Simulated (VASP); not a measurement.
# Hf8O15 (a cell with a defect) in VASP: a series of runs, part 2 of 2

VASP 6.6.1.

### Step 3. Single point, PBE

File INCAR:

```
SYSTEM = Hf8O15
  PREC = Accurate
  ENCUT = 520
  EDIFF = 1E-6
  ISMEAR = -1
  SIGMA = 0.01
  LREAL = .False.
  LASPH = .True.
  NELM = 120
  ALGO = Normal
  ISIF = 2
  LWAVE = .False.
  LCHARG = .True.
  GGA = PE
  LELF = .True.
  LVHAR = .True.
  NBANDS = 102
  NELECT = 168.0
  GGA_COMPAT = .False.
```

File KPOINTS:

```
regular mesh
0
Gamma
  1 1 1
  0 0 0
```

File POSCAR:

```
Hf8O15
1.0
    0.0000000000      5.0697034780      5.1017273329
    5.2943205230      0.0000000000      5.1017273329
    5.2943205230      5.0697034780      0.0000000000
Hf O
8 15
Direct
    0.2446352659      0.0042709809      0.0264099325
    0.7339472312      0.5167066938      0.5314216598
    0.2667648471      0.4628994433      1.0006016009
    0.7816762226      0.9641646348      0.4869409185
    0.2401674389      0.0115867773      0.5167510244
    0.7258715142      0.5224566595      0.0056791770
    0.2609782398      0.4885686304      0.4845826786
    0.7479790936      0.9672864376      1.0176668476
    0.0434145156      0.3403350806      0.0169703744
    0.5621338341      0.8434200696      0.5038436578
    0.4056767282      0.4877667376      0.6616475247
    0.9260173133      0.9543909117      0.1635678880
    0.0660569336      0.3491332888      0.3779875559
    0.6225727003      0.8985712570      0.8372354165
    0.3401088394      0.6333935352      0.1210991440
    0.1269155685      0.8734062679      0.4077042161
    0.6448486269      0.3445154318      0.8964696294
    0.3917637670      0.1008525782      0.1402780361
    0.9034989612      0.5889625592      0.6369770346
    0.2369274604      0.1597109383      0.7004752679
    0.7061157685      0.6574614366      0.2130665703
    0.0627696420      0.8198483707      0.8220413465
    0.6012337155      0.2876409280      0.3475006124
```

Potentials or basis: VASP PAW PBE potentials, release 64 (Hf_pv, O).

Started as:

```bash
> cat potpaw_PBE.64/Hf_pv/POTCAR potpaw_PBE.64/O/POTCAR > POTCAR
> mpirun -np 1 vasp_gam > vasp.out
```

It took 2.8 min on 1 thread of Intel Xeon 8481C, shared host; peak memory 0.38 GiB.

Results (log left out):

```yaml
Free_energy: -242.2538 eV
Largest_force: 0.601 eV/Å
```

Forces in eV/Å, atoms in the order of the input:
```
Hf   0.158  0.033  0.423
Hf   0.304  0.075  0.514
Hf  -0.284  0.050  0.243
Hf  -0.153 -0.019  0.039
Hf  -0.253  0.102  0.401
Hf  -0.212 -0.033  0.421
Hf  -0.083  0.231  0.191
Hf   0.275  0.186  0.127
O    0.140  0.021 -0.082
O    0.033 -0.024 -0.101
O   -0.068  0.048 -0.104
O   -0.262  0.030 -0.104
O    0.075  0.008 -0.204
O   -0.128  0.116 -0.250
O    0.135  0.014 -0.193
O    0.169 -0.275 -0.285
O    0.041 -0.181 -0.224
O   -0.069 -0.107 -0.002
O    0.086 -0.175 -0.190
O    0.029 -0.027 -0.235
O    0.114 -0.002 -0.372
O   -0.001 -0.072  0.010
O   -0.045  0.002 -0.023
```

Levels at points of the mesh, in eV from the Fermi level:
```tsv
k point	band 82	band 83	band 84	band 85	band 86	band 87
(0.00, 0.00, 0.00)	-0.63	-0.31	-0.27	2.74	4.14	4.27
```

Caveat: the k points lie up to 1.06 Å⁻¹ apart, too coarse for converged energies, forces and pressures; the cell carries a net charge on a neutralising background, which shifts energy and pressure; the cell is charged against a uniform background, so pressure and absolute levels hang on convention; spin-orbit coupling is left out, which moves the levels of the heavy elements.

### Step 4. Single point, PBE, collinear spin

File INCAR:

```
SYSTEM = Hf8O15
ALGO = Normal
EDIFF = 1E-6
ENCUT = 520
GGA = PE
GGA_COMPAT = .False.
ISIF = 2
ISMEAR = -1
ISPIN = 2
LASPH = .True.
LCHARG = .False.
LMAXMIX = 4
LORBIT = 11
LREAL = .False.
LWAVE = .False.
MAGMOM = 0.01 0.06 0.01 0.03 0.1 0.01 0.01 0.07 0 0.02 0 0.01 0.01 0 0 0 0.01 0 0 0.01 0.01 0 0
NBANDS = 106
NELECT = 171.0
NELM = 200
NUPDOWN = 1.0
PREC = Accurate
SIGMA = 0.01
```

File KPOINTS:

```
k-points
0
Gamma
  1 1 1
  0 0 0
```

File POSCAR:

```
Hf8O15
1.0
    0.0000000000      5.0697034780      5.1017273329
    5.2943205230      0.0000000000      5.1017273329
    5.2943205230      5.0697034780      0.0000000000
Hf O
8 15
Direct
    0.2492785637      0.0064505576      0.0262000524
    0.7418536804      0.4932544709      0.5388757206
    0.2739652026      0.4699396733      0.9982131946
    0.7757044741      0.9716511962      0.4833775188
    0.2012905481      0.0275070897      0.5298136407
    0.7284049193      0.5286445039      0.0104779345
    0.2600322188      0.4906423062      0.4748008638
    0.7603390881      1.0037515404      0.9628276204
    0.0421301169      0.3324881712      0.0331538735
    0.5382907393      0.8297362336      0.5377283473
    0.4122766327      0.4575846823      0.6681450878
    0.9205855126      0.9664339226      0.1551434892
    0.1047128425      0.3828835394      0.3548816874
    0.6223381475      0.8878085664      0.8447487739
    0.3455122530      0.6505533613      0.1119395051
    0.1360260278      0.8581047313      0.4082779517
    0.6288959759      0.3617108983      0.9090620941
    0.4003478060      0.0981854374      0.1350318215
    0.9061353782      0.5854236427      0.6452708880
    0.2422624933      0.1596581952      0.7055958092
    0.7200988008      0.6511041995      0.2137555066
    0.0780149442      0.7861361868      0.8381034467
    0.5847803358      0.2876722924      0.3332748681
```

Started as:

```bash
> cat potpaw_PBE.64/Hf_pv/POTCAR potpaw_PBE.64/O/POTCAR > POTCAR
> mpirun -np 1 vasp_gam > vasp.out
```

It took 3.4 min on 1 thread of Intel Xeon 8481C, shared host; peak memory 0.52 GiB.

It converged, with:

* Free energy: -224.3407 eV
* Largest force: 0.480 eV/Å
* Net moment: 1.00 μB per cell
* Site moments: Hf +0.03, +0.13, +0.08, +0.20, +0.02, +0.15 (each value once); O +0.00, +0.01, -0.00, -0.01 (each value once) μB
* Valence electrons inside the program's atomic spheres: Hf 8.39, 8.30, 8.33, 8.32, 8.36 (each value once); O 5.11, 5.06, 5.09, 5.10, 5.12, 5.08 (each value once)

Forces on the atoms (eV/Å):
```
Hf   0.000  0.007  0.361
Hf   0.116 -0.006  0.466
Hf   0.000  0.098  0.234
Hf  -0.220 -0.053 -0.227
Hf  -0.014 -0.239  0.024
Hf  -0.132  0.008  0.288
Hf  -0.035 -0.100  0.145
Hf   0.151 -0.031 -0.146
O    0.173  0.009 -0.034
O    0.205 -0.036  0.078
O   -0.106  0.047 -0.055
O   -0.127 -0.017  0.169
O   -0.146  0.121 -0.100
O   -0.045  0.162 -0.032
O    0.081 -0.007 -0.170
O   -0.116  0.065 -0.300
O   -0.074 -0.063 -0.230
O   -0.075 -0.189  0.005
O    0.145  0.048 -0.116
O    0.143  0.153 -0.184
O    0.023  0.003 -0.278
O    0.015 -0.099  0.062
O    0.039  0.120  0.041
```

Caveat: the k points lie up to 1.06 Å⁻¹ apart, too coarse for converged energies, forces and pressures; the cell carries a net charge on a neutralising background, which shifts energy and pressure; the cell is charged against a uniform background, so pressure and absolute levels hang on convention; spin-orbit coupling is left out, which moves the levels of the heavy elements; the total moment is fixed, so each spin has its own Fermi level and the state may be an excited one.

### Step 5. Single point, PBE

File INCAR:

```
PREC = Accurate
ENCUT = 520
EDIFF = 1E-6
ISMEAR = 0
SIGMA = 0.01
LREAL = False
LASPH = True
NELM = 120
ALGO = Normal
ISIF = 2
LWAVE = False
LCHARG = True
GGA = PE
LELF = True
LVHAR = True
NBANDS = 102
GGA_COMPAT = False
```

File KPOINTS:

```
Automatic mesh
0
Gamma
  1 1 1
  0.25 0.25 0.25
```

File POSCAR:

```
Hf8O15
1.0
    0.0000000000      5.0697034800      5.1017273300
    5.2943205200      0.0000000000      5.1017273300
    5.2943205200      5.0697034800      0.0000000000
Hf O
8 15
Direct
    0.2433493759      0.0069865693      0.0260338024
    0.7383494619      0.5037918929      0.5322319532
    0.2736736974      0.4703337632      0.9960299869
    0.7767233787      0.9726317208      0.4869319114
    0.2159629497      0.0250119664      0.5180246684
    0.7251953411      0.5275430591      0.0093002715
    0.2556596364      0.4916810135      0.4755153204
    0.7560030438      0.9956507967      0.9731904662
    0.0384547062      0.3331289979      0.0338867245
    0.5385524859      0.8305713789      0.5318020860
    0.4117907765      0.4574025529      0.6663886511
    0.9149099279      0.9630848233      0.1595691806
    0.1003044977      0.3818751426      0.3545189246
    0.6148974469      0.8919832187      0.8420363305
    0.3436666904      0.6487393782      0.1132143697
    0.1326797927      0.8618023722      0.4059391099
    0.6348885861      0.3576124604      0.9047273364
    0.3978599871      0.0959341118      0.1382168550
    0.9011396842      0.5904390406      0.6427182366
    0.2182290347      0.1594243992      0.7097342871
    0.7150725799      0.6561045669      0.2107141006
    0.0785872202      0.7885794288      0.8335818077
    0.5808955647      0.2848640536      0.3398054861
```

Started as:

```bash
> cat potpaw_PBE.64/Hf_pv/POTCAR potpaw_PBE.64/O/POTCAR > POTCAR
> mpirun -np 1 vasp_std > vasp.out
```

Run time: 6 min. Hardware: 1 thread of Intel Xeon (Emerald Rapids), shared host; peak memory 0.45 GiB.

It converged, with:

- Free energy: -231.8023 eV
- Pressure: -5.0 GPa
- Largest force: 0.290 eV/Å
- Band gap on the k mesh: 1.75 eV

Forces on the atoms (eV/Å):
```
Hf   0.091 -0.015  0.103
Hf  -0.043 -0.094  0.205
Hf  -0.089 -0.092 -0.047
Hf  -0.075  0.037 -0.277
Hf  -0.161 -0.106  0.000
Hf  -0.168 -0.053 -0.024
Hf  -0.062  0.072 -0.082
Hf   0.119  0.054 -0.132
O    0.053 -0.014  0.080
O    0.132  0.021  0.099
O    0.013 -0.003  0.011
O   -0.008  0.009  0.033
O   -0.055  0.100 -0.037
O   -0.125  0.021  0.001
O    0.126  0.000  0.061
O    0.014 -0.068 -0.114
O    0.023 -0.026 -0.100
O    0.045 -0.055  0.071
O    0.064 -0.070  0.060
O   -0.006  0.022 -0.101
O   -0.033 -0.002 -0.166
O    0.069  0.161  0.109
O    0.077  0.102  0.248
```

Stress tensor (GPa, compression positive):
```
-4.56  0.26  0.17
 0.26 -4.43  0.65
 0.17  0.65 -5.96
```

Levels at points of the mesh, in eV from the valence-band top:
| k point | band 82 | band 83 | band 84 | band 85 | band 86 | band 87 | band 88 | band 89 |
| --- | --- | --- | --- | --- | --- | --- | --- | --- |
| (0.25, 0.25, 0.25) | -2.83 | -2.68 | -2.49 | -0.15 | 1.91 | 2.05 | 2.33 | 2.39 |

Caveat: spin-orbit coupling is left out, which moves the levels of the heavy elements.
